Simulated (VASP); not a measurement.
# SrCa (R-3m) in VASP: a series of runs

The runs below take SrCa through single point, with PBEsol.

All numbers are computed with VASP 6.6.1; they aren't measurements. Logs are shortened: lines on timing, memory, paths and dates and some standing lists are left out, and cuts for length are marked.

### 1 The cell of the first run

The structure is trigonal, space group R-3m (No. 166). The conventional cell has a = 4.011 Å, b = 4.011 Å, c = 20.205 Å, α = 90.00°, β = 90.00°, γ = 120.00°. Sr (site symmetry -3m) has 6 Sr at 4.01 Å and 6 Ca at 4.09 Å within 5.3 Å. Ca (site symmetry -3m) has 6 Ca at 4.01 Å and 6 Sr at 4.09 Å within 5.3 Å.

### 2 Single point, PBEsol

File INCAR:

```
PREC = Accurate ; ENCUT = 520
EDIFF = 1E-7 ; ISMEAR = -1
SIGMA = 0.1 ; LREAL = False
LASPH = True ; NELM = 80
ALGO = Normal ; ISIF = 2
LWAVE = False ; LCHARG = False
GGA = PS ; NBANDS = 17
```

File KPOINTS:

```
Automatic mesh
0
Gamma
  10 10 10
```

File POSCAR:

```
SrCa
1.0
    2.0053527800      1.1577910300      6.7349910000
   -2.0053527800      1.1577910300      6.7349910000
    0.0000000000     -2.3155820600      6.7349910000
Sr Ca
1 1
Direct
    0.5000000000      0.5000000000      0.5000000000
    0.0000000000      0.0000000000      0.0000000000
```

Potentials or basis: VASP PAW PBE potentials, release 64 (Sr_sv, Ca_sv).

Run with:

```console
cat potpaw_PBE.64/Sr_sv/POTCAR potpaw_PBE.64/Ca_sv/POTCAR > POTCAR
mpirun -np 1 vasp_std > vasp.out
```

OUTCAR:

```text
PREC = Accurate
   ENCUT = 520
   EDIFF = 1E-7
   ISMEAR = -1
   LREAL = False
   LASPH = True
   NELM = 80
   ISIF = 2
   GGA = PS

 ion  position               nearest neighbor table
   1  0.500  0.500  0.500-   2 4.09   2 4.09   2 4.09   2 4.09   2 4.09   2 4.09
   2  0.000  0.000  0.000-   1 4.09   1 4.09   1 4.09   1 4.09   1 4.09   1 4.09

  LATTYP: Found a trigonal (rhomboedric) cell.
 ALAT       =     7.1219395962
 COS(alpha) =     0.8414321908

  Lattice vectors:

 A1 = (   2.0053527800,   1.1577910300,   6.7349910000)
 A2 = (  -2.0053527800,   1.1577910300,   6.7349910000)
 A3 = (   0.0000000000,  -2.3155820600,   6.7349910000)

Analysis of symmetry for initial positions (statically):
=====================================================================
 Subroutine PRICEL returns:
 Original cell was already a primitive cell.

 Routine SETGRP: Setting up the symmetry group for a
 trigonal (rhombohedral) supercell.

 Subroutine GETGRP returns: Found 12 space group operations
 (whereof 12 operations were pure point group operations)
 out of a pool of 12 trial point group operations.

The static configuration has the point symmetry D_3d.

Analysis of symmetry for dynamics (positions and initial velocities):
=====================================================================
 Subroutine PRICEL returns:
 Original cell was already a primitive cell.

 Routine SETGRP: Setting up the symmetry group for a
 trigonal (rhombohedral) supercell.

 Subroutine GETGRP returns: Found 12 space group operations
 (whereof 12 operations were pure point group operations)
 out of a pool of 12 trial point group operations.

The dynamic configuration has the point symmetry D_3d.

 Subroutine INISYM returns: Found 12 space group operations
 (whereof 12 operations are pure point group operations),
 and found     1 'primitive' translations

----------------------------------------------------------------------------------------

                                     Primitive cell

  volume of cell :      93.8230

  direct lattice vectors                    reciprocal lattice vectors
     2.005352780  1.157791030  6.734991000     0.249332688  0.143952287  0.049492766
    -2.005352780  1.157791030  6.734991000    -0.249332688  0.143952287  0.049492766
     0.000000000 -2.315582060  6.734991000     0.000000000 -0.287904574  0.049492766

  length of vectors
     7.121939596  7.121939596  7.121939627     0.292127685  0.292127685  0.292127674

  position of ions in fractional coordinates (direct lattice)
[... 79 lines left out ...]
   EDIFF  = 0.1E-06   stopping-criterion for ELM
   LREAL  =      F    real-space projection
   EDIFFG = 0.1E-05   stopping-criterion for IOM
   NSW    =      0    number of steps for IOM
   IBRION =     -1    ionic relax: 0-MD 1-quasi-New 2-CG
   NFREE  =      0    steps in history (QN), initial steepest desc. (CG)
   ISIF   =      2    stress and relaxation
   ISYM   =      2    0-nonsym 1-usesym 2-fastsym
   POTIM  = 0.5000    time-step for ionic-motion
   TEBEG  =    0.0;   TEEND  =   0.0 temperature during run
   PSTRESS=    0.0 pullay stress
   NELECT =      20.0000    total number of electrons
   NUPDOWN=      -1.0000    fix difference up-down
   EMIN   =  10.00;   EMAX   =-10.00  energy-range for DOS
   EFERMI =   0.00;   METHOD = LEGACY
   ISMEAR =    -1;   SIGMA  =   0.10  broadening in eV -4-tet -1-fermi 0-gaus
   EFERMI_NEDOS =   21; number of points for ismear=-14 and -15
   IALGO  =     38    algorithm
   IMIX   =      4    mixing-type and parameters
     AMIX     =   0.40;   BMIX     =  1.00
     AMIX_MAG =   1.60;   BMIX_MAG =  1.00
  volume/ion in A,a.u.               =      46.91       316.57
  Fermi-wavevector in a.u.,A,eV,Ry     =   0.977946  1.848051 13.012330  0.956379
  Thomas-Fermi vector in A             =   2.108684
   LORBIT       =      0    0 simple, 1 ext, 2 COOP (PROOUT), +10 PAW based schemes
   GGA     = PS    functional components
   LHFCALC =     F    Hartree Fock is set to
   AEXX    =    0.0000 exact exchange contribution
   IVDW    =     0    specifies the selected vdW correction
   LEPSILON=     F    determine dielectric tensor
   LRPA    =     F    only Hartree local field effects (RPA)
 non-spin polarized calculation
  energy-cutoff  :      520.00
  volume of cell :       93.82
 maximum number of plane-waves:      2570
 NGX is ok and might be reduce to    54
   NGX = 27   NGY = 27   NGZ = 27

 number of electron      19.9999999 magnetization

 Free energy of the ion-electron system (eV)
  ---------------------------------------------------
  ext. energy  EPLUGINS =         0.00000000
  ---------------------------------------------------
  free energy    TOTEN  =        -3.96594617 eV

  energy without entropy =       -3.88278408  energy(sigma->0) =       -3.92436513

 E-fermi :   1.7758     XC(G=0):  -7.7127

 val. band max:        1.7627930280   @ k =   0.1000   0.1000  -0.0000
 cond. band min:       1.7840564483   @ k =  -0.2000   0.3000   0.1000
 fundamental gap:      0.0212634203
 Fermi energy:         1.7757576275

 k-point     1 :       0.0000    0.0000    0.0000
  band No.  band energies     occupation
      1     -40.2540      2.00000
      2     -34.4622      2.00000
      3     -21.3192      2.00000
      4     -21.2670      2.00000
      5     -21.2670      2.00000
      6     -16.4729      2.00000
[... 457 lines left out ...]
      4     -21.3097      2.00000
      5     -21.2865      2.00000
      6     -16.5776      2.00000
[... 9 lines left out ...]
     16       5.0635      0.00000
     17       5.4698      0.00000

 [... further k-points ...]

------------------------ aborting loop because EDIFF is reached ----------------------------------------

  FORCE on cell =-STRESS in cart. coord.  units (eV):
  Direction    XX          YY          ZZ          XY          YZ          ZX
  --------------------------------------------------------------------------------------
  -------------------------------------------------------------------------------------
  Total        0.0260167      0.0260167     -0.4331712     -0.0000000      0.0000000      0.0000000
  in kB        0.4442772      0.4442772     -7.3970896     -0.0000000      0.0000000      0.0000000
  external PRESSURE =      -2.1695117 kB  Pullay stress =       0.0000000 kB

 VOLUME and BASIS-vectors are now :
 -----------------------------------------------------------------------------
  energy-cutoff  :      520.00
  volume of cell :       93.82
      direct lattice vectors                 reciprocal lattice vectors
     2.005352780  1.157791030  6.734991000     0.249332688  0.143952287  0.049492766
    -2.005352780  1.157791030  6.734991000    -0.249332688  0.143952287  0.049492766
     0.000000000 -2.315582060  6.734991000     0.000000000 -0.287904574  0.049492766

 POSITION                                       TOTAL-FORCE (eV/Angst)
 -----------------------------------------------------------------------------------
      0.00000      0.00000     10.10249        -0.000000      0.000000      0.000000
      0.00000      0.00000      0.00000         0.000000     -0.000000     -0.000000
 -----------------------------------------------------------------------------------
    total drift:                                0.000000      0.000000      0.000000

  FREE ENERGIE OF THE ION-ELECTRON SYSTEM (eV)
  ---------------------------------------------------
  free  energy   TOTEN  =        -3.9659461691 eV

  energy  without entropy=       -3.8827840842  energy(sigma->0) =       -3.92436513
```

OSZICAR:

```text
N       E                     dE             d eps       ncg     rms          rms(c)
DAV:   1     0.139177139914E+03    0.13918E+03   -0.94037E+03  3944   0.103E+03
DAV:   2     0.373974749722E+01   -0.13544E+03   -0.13345E+03  4745   0.268E+02
DAV:   3    -0.376571790187E+01   -0.75055E+01   -0.74533E+01  7365   0.493E+01
DAV:   4    -0.397222228407E+01   -0.20650E+00   -0.20622E+00  5222   0.703E+00
DAV:   5    -0.397815440024E+01   -0.59321E-02   -0.59299E-02  6550   0.879E-01    0.134E+01
DAV:   6    -0.397031483807E+01    0.78396E-02   -0.14191E-02  5741   0.123E+00    0.766E+00
DAV:   7    -0.396600360081E+01    0.43112E-02   -0.22736E-02  4547   0.161E+00    0.259E-01
DAV:   8    -0.396590672797E+01    0.96873E-04   -0.24069E-03  6805   0.260E-01    0.696E-02
DAV:   9    -0.396593171324E+01   -0.24985E-04   -0.88759E-05  5787   0.494E-02    0.437E-02
DAV:  10    -0.396594600057E+01   -0.14287E-04   -0.15965E-05  5141   0.358E-02    0.121E-02
DAV:  11    -0.396594626972E+01   -0.26915E-06   -0.65075E-07  5378   0.516E-03    0.240E-03
DAV:  12    -0.396594638806E+01   -0.11834E-06   -0.14706E-07  4363   0.252E-03    0.130E-03
DAV:  13    -0.396594618707E+01    0.20099E-06   -0.30685E-08  2675   0.134E-03    0.252E-04
DAV:  14    -0.396594616912E+01    0.17956E-07   -0.95988E-09  2514   0.671E-04
   1 F= -.39659462E+01 E0= -.39243651E+01  d E =-.831621E-01
```

stdout:

```text
POSCAR found type information on POSCAR SrCa
 POSCAR found :  2 types and       2 ions
 scaLAPACK will be used
 -----------------------------------------------------------------------------
|                                                                             |
|                                                                             |
|     You enforced a specific xc type in the INCAR file but a different       |
|     I HOPE YOU KNOW WHAT YOU ARE DOING!                                     |
|                                                                             |
 -----------------------------------------------------------------------------

 LDA part: xc-table for (Slater+PW92), standard interpolation
 POSCAR, INCAR and KPOINTS ok, starting setup
 FFT: planning ... GRIDC
 FFT: planning ... GRID_SOFT
 FFT: planning ... GRID
 WAVECAR not read
 entering main loop
```

Wall time 3.7 min (1 thread of Intel Xeon 6975P-C (Granite Rapids), shared host); peak memory 0.51 GiB.

What came out:

* Free energy: -3.9659 eV
* Pressure: -0.2 GPa
* Band gap on the k mesh: zero (bands 10 and 11 overlap by 0.18 eV)

Levels at points of the mesh, in eV from the Fermi level:
| k point | band 6 | band 7 | band 8 | band 9 | band 10 | band 11 | band 12 | band 13 | band 14 | band 15 |
| --- | --- | --- | --- | --- | --- | --- | --- | --- | --- | --- |
| (0.00, 0.00, 0.00) | -18.25 | -18.13 | -18.13 | -3.87 | -1.18 | -0.08 | 2.18 | 2.19 | 2.19 | 2.43 |
| (0.50, 0.00, 0.00) | -18.41 | -18.21 | -18.20 | -0.88 | -0.61 | 0.11 | 0.57 | 1.23 | 1.37 | 2.74 |
| (0.50, 0.50, 0.00) | -18.41 | -18.21 | -18.20 | -1.08 | -0.59 | 0.03 | 0.43 | 1.16 | 2.07 | 2.26 |
| (0.50, 0.50, 0.50) | -18.25 | -18.13 | -18.13 | -2.90 | -2.90 | 1.18 | 1.31 | 2.32 | 2.32 | 2.73 |

Caveat: the PAW data sets were made with another functional, which shifts forces and pressure a little.

### 3 Single point, PBEsol

This run uses another cell than the first one, of 48.37 Å³/atom.

File INCAR:

```
ALGO = Normal
EDIFF = 1E-7
ENCUT = 520
GGA = PS
ISIF = 2
ISMEAR = -1
LASPH = T
LCHARG = T
LELF = T
LREAL = F
LVHAR = T
LWAVE = F
NBANDS = 17
NELM = 80
PREC = Accurate
SIGMA = 0.1
```

File KPOINTS:

```
k-points
0
Gamma
  10 10 10
```

File POSCAR:

```
SrCa
1.0
    2.0363633900      1.1756950150      6.7349910000
   -2.0363633900      1.1756950150      6.7349910000
    0.0000000000     -2.3513900300      6.7349910000
Sr Ca
1 1
Direct
    0.5000000000      0.5000000000      0.5000000000
    0.0000000000      0.0000000000      0.0000000000
```

Potentials or basis: VASP PAW PBE potentials, release 64 (Sr_sv, Ca_sv).

Run with:

```console
cat potpaw_PBE.64/Sr_sv/POTCAR potpaw_PBE.64/Ca_sv/POTCAR > POTCAR
mpirun -np 1 vasp_std > vasp.out
```

Run time: 4.1 min. Hardware: 1 thread of Intel Xeon 6975P-C (Granite Rapids), shared host; peak memory 0.51 GiB.

It converged, with:

| Item | Value |
| --- | --- |
| Free energy | -3.9619 eV |
| Pressure | -0.6 GPa |
| Band gap on the k mesh | zero (bands 10 and 11 overlap by 0.14 eV) |

Stress tensor (GPa, compression positive):
```
-0.51  0.00  0.00
 0.00 -0.51  0.00
 0.00  0.00 -0.86
```

Levels at points of the mesh, in eV from the Fermi level:
| k point | band 7 | band 8 | band 9 | band 10 | band 11 | band 12 | band 13 | band 14 |
| --- | --- | --- | --- | --- | --- | --- | --- | --- |
| (0.00, 0.00, 0.00) | -18.19 | -18.19 | -3.82 | -1.11 | -0.05 | 2.14 | 2.14 | 2.21 |
| (0.50, 0.00, 0.00) | -18.27 | -18.25 | -0.89 | -0.64 | 0.13 | 0.58 | 1.24 | 1.36 |
| (0.50, 0.50, 0.00) | -18.27 | -18.25 | -1.08 | -0.55 | -0.02 | 0.46 | 1.08 | 2.11 |
| (0.50, 0.50, 0.50) | -18.19 | -18.19 | -2.86 | -2.85 | 1.23 | 1.33 | 2.27 | 2.27 |

Caveat: the PAW data sets were made with another functional, which shifts forces and pressure a little.

### 4 Single point, PBEsol

This run uses another cell than the first one, of 49.86 Å³/atom.

File INCAR:

```
SYSTEM = SrCa
PREC = Accurate
ENCUT = 520
EDIFF = 1E-7
ISMEAR = -1
SIGMA = 0.1
LREAL = .False.
LASPH = .True.
NELM = 100
ALGO = Normal
ISIF = 2
LWAVE = .False.
LCHARG = .False.
GGA = PS
NBANDS = 17
```

File KPOINTS:

```
Automatic mesh
0
Gamma
  10 10 10
  0 0 0
```

File POSCAR:

```
SrCa
1.0
    2.0673740000      1.1935990000      6.7349910000
   -2.0673740000      1.1935990000      6.7349910000
    0.0000000000     -2.3871980000      6.7349910000
Sr Ca
1 1
Direct
    0.5000000000      0.5000000000      0.5000000000
    0.0000000000      0.0000000000      0.0000000000
```

Run with:

```console
cat potpaw_PBE.64/Sr_sv/POTCAR potpaw_PBE.64/Ca_sv/POTCAR > POTCAR
mpirun -np 1 vasp_std > vasp.out
```

Wall time 5.3 min (1 thread of Intel Xeon 6975P-C (Granite Rapids), shared host); peak memory 0.51 GiB.

The run converged. Its results:

| Quantity | Value |
| --- | --- |
| Free energy | -3.9483 eV |
| Pressure | -1.0 GPa |
| Band gap on the k mesh | zero (bands 10 and 11 overlap by 0.16 eV) |

Levels at points of the mesh, in eV from the Fermi level:
```tsv
k point	band 7	band 8	band 9	band 10	band 11	band 12	band 13	band 14
(0.00, 0.00, 0.00)	-18.26	-18.26	-3.77	-1.05	-0.02	2.08	2.08	2.25
(0.50, 0.00, 0.00)	-18.33	-18.31	-0.89	-0.66	0.16	0.58	1.26	1.35
(0.50, 0.50, 0.00)	-18.33	-18.31	-1.08	-0.52	-0.06	0.48	1.02	2.11
(0.50, 0.50, 0.50)	-18.26	-18.26	-2.81	-2.80	1.29	1.34	2.22	2.22
```

Caveat: the PAW data sets were made with another functional, which shifts forces and pressure a little.

### 5 Single point, PBEsol

This run uses another cell than the first one, of 51.37 Å³/atom.

File INCAR:

```
PREC = Accurate
ENCUT = 520
EDIFF = 1E-6
ISMEAR = -1
SIGMA = 0.1
LREAL = F
LASPH = T
NELM = 80
ALGO = Normal
ISIF = 2
LWAVE = F
LCHARG = F
GGA = PS
NBANDS = 17
```

File KPOINTS:

```
regular mesh
0
Gamma
  10 10 10
```

File POSCAR:

```
SrCa
1.0
    2.0983846100      1.2115029850      6.7349910000
   -2.0983846100      1.2115029850      6.7349910000
    0.0000000000     -2.4230059700      6.7349910000
Sr Ca
1 1
Direct
    0.5000000000      0.5000000000      0.5000000000
    0.0000000000      0.0000000000      0.0000000000
```

Run with:

```console
cat potpaw_PBE.64/Sr_sv/POTCAR potpaw_PBE.64/Ca_sv/POTCAR > POTCAR
mpirun -np 1 vasp_std > vasp.out
```

It took 4.2 min on 1 thread of Intel Xeon 6975P-C (Granite Rapids), shared host; peak memory 0.53 GiB.

It converged, with:

```
Free energy            : -3.9261 eV
Pressure               : -1.3 GPa
Band gap on the k mesh : zero (bands 10 and 11 overlap by 0.22 eV)
```

Stress tensor (GPa, compression positive):
```
-1.40  0.00  0.00
 0.00 -1.40  0.00
 0.00  0.00 -1.09
```

Levels at points of the mesh, in eV from the Fermi level:
| k point | band 7 | band 8 | band 9 | band 10 | band 11 | band 12 | band 13 | band 14 |
| --- | --- | --- | --- | --- | --- | --- | --- | --- |
| (0.00, 0.00, 0.00) | -18.32 | -18.32 | -3.71 | -0.98 | 0.01 | 2.03 | 2.03 | 2.21 |
| (0.50, 0.00, 0.00) | -18.38 | -18.36 | -0.90 | -0.69 | 0.18 | 0.58 | 1.28 | 1.34 |
| (0.50, 0.50, 0.00) | -18.38 | -18.36 | -1.08 | -0.49 | -0.10 | 0.50 | 0.96 | 2.03 |
| (0.50, 0.50, 0.50) | -18.32 | -18.32 | -2.76 | -2.75 | 1.34 | 1.36 | 2.18 | 2.18 |

Caveat: the PAW data sets were made with another functional, which shifts forces and pressure a little.

[end of part 1 of 2]
